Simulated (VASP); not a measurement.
LaGePt, 6 atoms in the cell. The structure is tetragonal, space group I4_1md (No. 109). The conventional cell has a = 4.287 Å, b = 4.287 Å, c = 15.198 Å, α = 90.00°, β = 90.00°, γ = 90.00°. La (site symmetry 2mm) is surrounded by 6 Ge at 3.27 to 3.36 Å and 6 Pt at 3.30 Å. Around Ge (site symmetry 2mm) lie 3 Pt at 2.50 to 2.51 Å. Pt (site symmetry 2mm) is surrounded by 3 Ge at 2.50 to 2.51 Å. The cell is a database's computed one.

```yaml
Program: VASP 6.6.1
Task: relaxation of cell and atoms
Functional: PBE
Potentials_or_basis: VASP PAW PBE potentials, release 64 (La, Ge, Pt)
Cutoff: 300 eV
k_mesh: 6 × 6 × 6
Occupations: methfessel-paxton, width 0.1 eV
Spin: no spin polarisation
Further_INCAR_settings: ALGO = Normal; EDIFF = 1e-07; IBRION = 2; EDIFFG = -0.005; NSW = 90; ISIF = 3
```

Potentials or basis: VASP PAW PBE potentials, release 64 (La, Ge, Pt).

Launch:

```sh
$ cat potpaw_PBE.64/La/POTCAR potpaw_PBE.64/Ge/POTCAR potpaw_PBE.64/Pt/POTCAR > POTCAR
$ mpirun -np 2 vasp_std > vasp.out
```

Hardware: 2 MPI ranks on Intel(R) Xeon(R) 6975P-C (Granite Rapids), on a shared host.

Q: Estimate the wall time of this run.

A: Wall time 110 s on 2 MPI ranks on Intel(R) Xeon(R) 6975P-C (Granite Rapids), with other jobs on the host, peak memory 0.37 GiB a rank. Counts: scf iterations 31, k points 30, ion steps 3.
